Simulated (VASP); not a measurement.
# ZrBrN (Pmmn) in VASP: single point with r2SCAN

Aim: the single point of ZrBrN with r2SCAN.

All numbers are computed with VASP 6.6.1; they aren't measurements. Logs are shortened: lines on timing, memory, paths and dates and some standing lists are left out, and cuts for length are marked.

**1. The crystal as given**

The structure is orthorhombic, space group Pmmn (No. 59). The conventional cell has a = 3.593 Å, b = 4.130 Å, c = 8.730 Å, α = 90.00°, β = 90.00°, γ = 90.00°. Zr (site symmetry mm2) is surrounded by 4 N at 2.12 to 2.13 Å. N (site symmetry mm2) is surrounded by 4 Zr at 2.12 to 2.13 Å. Around Br (site symmetry mm2) lie 2 Zr at 2.86 Å.

**2. Single point, r2SCAN**

POSCAR

```
ZrBrN
1.0
    4.1298688100      0.0000000000      0.0000000000
    0.0000000000      3.5930661400      0.0000000000
    0.0000000000      0.0000000000      8.7303179200
Zr N Br
2 2 2
Direct
    0.0000000000      0.5000000000      0.0950000000
    0.5000000000      0.0000000000      0.9050000000
    0.0000000000      0.0000000000      0.9650000000
    0.5000000000      0.5000000000      0.0350000000
    0.0000000000      0.0000000000      0.3500000000
    0.5000000000      0.5000000000      0.6500000000
```

INCAR.step1

```
SYSTEM = ZrBrN
PREC = Accurate
ENCUT = 520
ISMEAR = -5
SIGMA = 0.1
LREAL = .FALSE.
LASPH = .TRUE.
NELM = 100
LMAXMIX = 4
GGA = PE
ALGO = Normal
EDIFF = 1E-4
LWAVE = .TRUE.
LCHARG = .FALSE.
```

INCAR.step2

```
SYSTEM = ZrBrN
PREC = Accurate
ENCUT = 520
EDIFF = 1E-7
ISMEAR = -1
SIGMA = 0.1
LREAL = .FALSE.
LASPH = .TRUE.
NELM = 100
ALGO = Normal
ISIF = 2
LWAVE = .FALSE.
LCHARG = .FALSE.
LMAXMIX = 4
METAGGA = R2SCAN
LMIXTAU = .TRUE.
LORBIT = 10
ISTART = 1
```

KPOINTS

```
regular mesh
0
G
  6 7 3
  0 0 0
```

Potentials or basis: VASP PAW PBE potentials, release 64 (Zr_sv, N, Br).

On the command line:

```bash
$ cat potpaw_PBE.64/Zr_sv/POTCAR potpaw_PBE.64/N/POTCAR potpaw_PBE.64/Br/POTCAR > POTCAR
$ cp INCAR.step1 INCAR
$ mpirun -np 1 vasp_std > vasp.out
$ cp INCAR.step2 INCAR
$ mpirun -np 1 vasp_std > vasp.out
```

OUTCAR:

```text
SYSTEM = ZrBrN
   PREC = Accurate
   ENCUT = 520
   EDIFF = 1E-7
   ISMEAR = -1
   LREAL = .FALSE.
   LASPH = .TRUE.
   NELM = 100
   ISIF = 2
   METAGGA = R2SCAN
   LORBIT = 10
   ISTART = 1

 ion  position               nearest neighbor table
   1  0.000  0.500  0.095-   3 2.12   3 2.12   4 2.13   4 2.13   5 2.86   5 2.86   2 3.20   2 3.20
                             2 3.20   2 3.20
   2  0.500  0.000  0.905-   4 2.12   4 2.12   3 2.13   3 2.13   6 2.86   6 2.86   1 3.20   1 3.20
                             1 3.20   1 3.20
   3  0.000  0.000  0.965-   1 2.12   1 2.12   2 2.13   2 2.13
   4  0.500  0.500  0.035-   2 2.12   2 2.12   1 2.13   1 2.13
   5  0.000  0.000  0.350-   1 2.86   1 2.86
   6  0.500  0.500  0.650-   2 2.86   2 2.86

  LATTYP: Found a simple orthorhombic cell.
 ALAT       =     3.5930661400
 B/A-ratio  =     1.1493996072
 C/A-ratio  =     2.4297682202

  Lattice vectors:

 A1 = (   0.0000000000,  -3.5930661400,   0.0000000000)
 A2 = (   4.1298688100,   0.0000000000,   0.0000000000)
 A3 = (   0.0000000000,   0.0000000000,   8.7303179200)

Analysis of symmetry for initial positions (statically):
=====================================================================
 Subroutine PRICEL returns:
 Original cell was already a primitive cell.

 Routine SETGRP: Setting up the symmetry group for a
 simple orthorhombic supercell.

 Subroutine GETGRP returns: Found  8 space group operations
 (whereof  4 operations were pure point group operations)
 out of a pool of  8 trial point group operations.

The static configuration has the point symmetry C_2v.
 The point group associated with its full space group is D_2h.

Analysis of symmetry for dynamics (positions and initial velocities):
=====================================================================
 Subroutine PRICEL returns:
 Original cell was already a primitive cell.

 Routine SETGRP: Setting up the symmetry group for a
 simple orthorhombic supercell.

 Subroutine GETGRP returns: Found  8 space group operations
 (whereof  4 operations were pure point group operations)
 out of a pool of  8 trial point group operations.

The dynamic configuration has the point symmetry C_2v.
 The point group associated with its full space group is D_2h.

 Subroutine INISYM returns: Found  8 space group operations
 (whereof  4 operations are pure point group operations),
 and found     1 'primitive' translations

----------------------------------------------------------------------------------------
[... 116 lines left out ...]
   ISMEAR =    -1;   SIGMA  =   0.10  broadening in eV -4-tet -1-fermi 0-gaus
   EFERMI_NEDOS =   21; number of points for ismear=-14 and -15
   IALGO  =     38    algorithm
   IMIX   =      4    mixing-type and parameters
     AMIX     =   0.40;   BMIX     =  1.00
     AMIX_MAG =   1.60;   BMIX_MAG =  1.00
  volume/ion in A,a.u.               =      21.59       145.71
  Fermi-wavevector in a.u.,A,eV,Ry     =   1.175831  2.221998 18.811108  1.382577
  Thomas-Fermi vector in A             =   2.312205
   LORBIT       =     10    0 simple, 1 ext, 2 COOP (PROOUT), +10 PAW based schemes
   METAGGA = R2SCAN    functional components
   LHFCALC =     F    Hartree Fock is set to
   AEXX    =    0.0000 exact exchange contribution
   IVDW    =     0    specifies the selected vdW correction
   LEPSILON=     F    determine dielectric tensor
   LRPA    =     F    only Hartree local field effects (RPA)
 non-spin polarized calculation
  energy-cutoff  :      520.00
  volume of cell :      129.55
 maximum number of plane-waves:      3512
 NGX is ok and might be reduce to    32
   NGX = 15   NGY = 13   NGZ = 33

 number of electron      48.0000004 magnetization

 Free energy of the ion-electron system (eV)
  ---------------------------------------------------
  ext. energy  EPLUGINS =         0.00000000
  ---------------------------------------------------
  free energy    TOTEN  =      -101.54733627 eV

  energy without entropy =     -101.54732987  energy(sigma->0) =     -101.54733307

 E-fermi :   3.7027     XC(G=0):  -9.7967

 val. band max:        2.6721497252   @ k =   0.0000   0.0000   0.0000
 cond. band min:       4.6817683095   @ k =   0.0000   0.0000   0.0000
 fundamental gap:      2.0096185843
 Fermi energy:         3.7027007772

 k-point     1 :       0.0000    0.0000    0.0000
  band No.  band energies     occupation
      1     -47.2407      2.00000
      2     -47.1180      2.00000
      3     -24.8214      2.00000
      4     -24.8053      2.00000
      5     -24.6221      2.00000
      6     -24.4820      2.00000
[... 733 lines left out ...]
     27       6.8436      0.00000
     28       6.8436      0.00000

 [... further k-points ...]

------------------------ aborting loop because EDIFF is reached ----------------------------------------

  FORCE on cell =-STRESS in cart. coord.  units (eV):
  Direction    XX          YY          ZZ          XY          YZ          ZX
  --------------------------------------------------------------------------------------
  -------------------------------------------------------------------------------------
  Total        3.0066209      1.0652734     -2.3070622      0.0000000      0.0000000      0.0000000
  in kB       37.1841387     13.1746823    -28.5324039      0.0000000      0.0000000      0.0000000
  external PRESSURE =       7.2754724 kB  Pullay stress =       0.0000000 kB

 VOLUME and BASIS-vectors are now :
 -----------------------------------------------------------------------------
  energy-cutoff  :      520.00
  volume of cell :      129.55
      direct lattice vectors                 reciprocal lattice vectors
     4.129868810  0.000000000  0.000000000     0.242138442  0.000000000  0.000000000
     0.000000000  3.593066140  0.000000000     0.000000000  0.278313830  0.000000000
     0.000000000  0.000000000  8.730317920     0.000000000  0.000000000  0.114543366

 POSITION                                       TOTAL-FORCE (eV/Angst)
 -----------------------------------------------------------------------------------
      0.00000      1.79653      0.82938         0.000000      0.000000      1.975951
      2.06493      0.00000      7.90094         0.000000      0.000000     -1.975951
      0.00000      0.00000      8.42476         0.000000      0.000000      0.175847
      2.06493      1.79653      0.30556         0.000000      0.000000     -0.175847
      0.00000      0.00000      3.05561         0.000000      0.000000     -1.089223
      2.06493      1.79653      5.67471         0.000000      0.000000      1.089223
 -----------------------------------------------------------------------------------
    total drift:                                0.000000     -0.000000     -0.000000

  FREE ENERGIE OF THE ION-ELECTRON SYSTEM (eV)
  ---------------------------------------------------
  free  energy   TOTEN  =      -101.5473362656 eV

  energy  without entropy=     -101.5473298672  energy(sigma->0) =     -101.54733307

 total charge

# of ion       s       p       d       tot
------------------------------------------
    1        2.177   6.040   1.487   9.705
    2        2.177   6.040   1.487   9.705
    3        1.274   2.552   0.000   3.825
    4        1.274   2.552   0.000   3.825
    5        1.610   3.279   0.013   4.902
    6        1.610   3.279   0.013   4.902
--------------------------------------------------
tot         10.121  23.743   3.000  36.864
```

OSZICAR.step1:

```text
N       E                     dE             d eps       ncg     rms          rms(c)
DAV:   1     0.440985967621E+03    0.44099E+03   -0.23981E+04  1792   0.159E+03
DAV:   2    -0.147617083661E+02   -0.45575E+03   -0.44381E+03  2240   0.413E+02
DAV:   3    -0.541985941284E+02   -0.39437E+02   -0.39038E+02  2780   0.110E+02
DAV:   4    -0.566244746197E+02   -0.24259E+01   -0.24225E+01  2608   0.239E+01
DAV:   5    -0.567437520675E+02   -0.11928E+00   -0.11926E+00  2384   0.413E+00    0.350E+01
DAV:   6    -0.467270498552E+02    0.10017E+02   -0.61677E+01  1964   0.392E+01    0.131E+01
DAV:   7    -0.467251479781E+02    0.19019E-02   -0.44185E+00  2432   0.113E+01    0.790E+00
DAV:   8    -0.467330581329E+02   -0.79102E-02   -0.52057E-01  2156   0.430E+00    0.107E+00
DAV:   9    -0.467210876231E+02    0.11971E-01   -0.14214E-01  2400   0.194E+00    0.644E-01
DAV:  10    -0.467221167766E+02   -0.10292E-02   -0.22892E-02  2160   0.977E-01    0.266E-01
DAV:  11    -0.467219754279E+02    0.14135E-03   -0.20371E-03  2124   0.299E-01    0.792E-02
DAV:  12    -0.467220541035E+02   -0.78676E-04   -0.56527E-04  1908   0.143E-01
   1 F= -.46722054E+02 E0= -.46722054E+02  d E =0.000000E+00
```

Wall time 4.1 min (1 thread of Intel Xeon Platinum 8559C (Emerald Rapids), shared host); peak memory 0.31 GiB.

Results:

* Free energy: -101.5473 eV
* Pressure: 0.7 GPa
* Largest force: 1.976 eV/Å
* Band gap on the k mesh: 2.01 eV, direct
* Valence electrons inside the program's atomic spheres: Zr 9.71; N 3.83; Br 4.90

Forces in eV/Å, atoms in the order of the input:
```
Zr   0.000  0.000  1.976
Zr   0.000  0.000 -1.976
N    0.000  0.000  0.176
N    0.000  0.000 -0.176
Br   0.000  0.000 -1.089
Br   0.000  0.000  1.089
```

Stress tensor (GPa, compression positive):
```
 3.72  0.00  0.00
 0.00  1.32  0.00
 0.00  0.00 -2.85
```

Caveat: the PAW data sets were made with another functional, which shifts forces and pressure a little; an odd mesh through Γ misses points on the zone boundary, where band edges often lie.
